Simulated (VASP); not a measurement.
**SiTe2 under changes of volume**

One of the cells (29.307 Å³/atom); the others are scaled copies at fixed shape and fractional positions:

```
CELL_PARAMETERS angstrom
3.79421 0.00000 0.00000
-1.89711 3.28588 0.00000
0.00000 0.00000 7.05209
ATOMIC_POSITIONS crystal
Te 0.66667 0.33333 0.22864
Te 0.33333 0.66667 0.77136
Si 0.00000 0.00000 0.00000
```

The cell comes from a database or a generator and needn't be the stable form of this composition.

```yaml
Program: VASP 6.6.1
Functional: r2SCAN
Potentials_or_basis: VASP PAW PBE potentials, release 64 (Te, Si)
Cutoff: 520 eV
k_mesh: 8 × 8 × 4
Occupations: fermi-dirac, width 0.05 eV
Spin: no spin polarisation
```

| volume (Å³/atom) | energy over the lowest point (meV/atom) | pressure (GPa) | largest force (eV/Å) |
| --- | --- | --- | --- |
| 28.135 | 8.88 | 2.5 | 0.346 |
| 28.721 | ? | ? | ? |
| 29.307 | 0.00 | 0.0 | 0.001 |
| 29.893 | 2.03 | -1.1 | 0.155 |
| 30.479 | 7.76 | -2.0 | 0.297 |

**Question.** What does the run at 28.721 Å³/atom give?

**Answer.** Energy over the lowest point 2.12 meV/atom; pressure 1.2 GPa; largest force 0.165 eV/Å.

Worked out: A Birch-Murnaghan fit of order 2 (a polynomial in V^(-2/3)) to the other rows has its minimum at 29.31 Å³/atom with B0 = V·E''(V) = 57 GPa at fixed shape and positions, which overstates the stiffness. It gives 2.15 meV/atom at 28.721 Å³/atom, against the run's 2.12, and -dE/dV = 1.2 GPa, against 1.2.

Energies are extrapolated to zero smearing.

Caveats: the PAW data sets were made with another functional, which shifts forces and pressure a little.

Timing: 5 timed runs behind this (r2SCAN equation of state; inputs of 3 atoms) took 71 to 93 s of wall time each (median 78 s), on one MPI rank of Intel Xeon 6975P-C (Granite Rapids). Launch command: `mpirun -np 1 vasp_std > vasp.out`. The hosts were shared with other jobs.
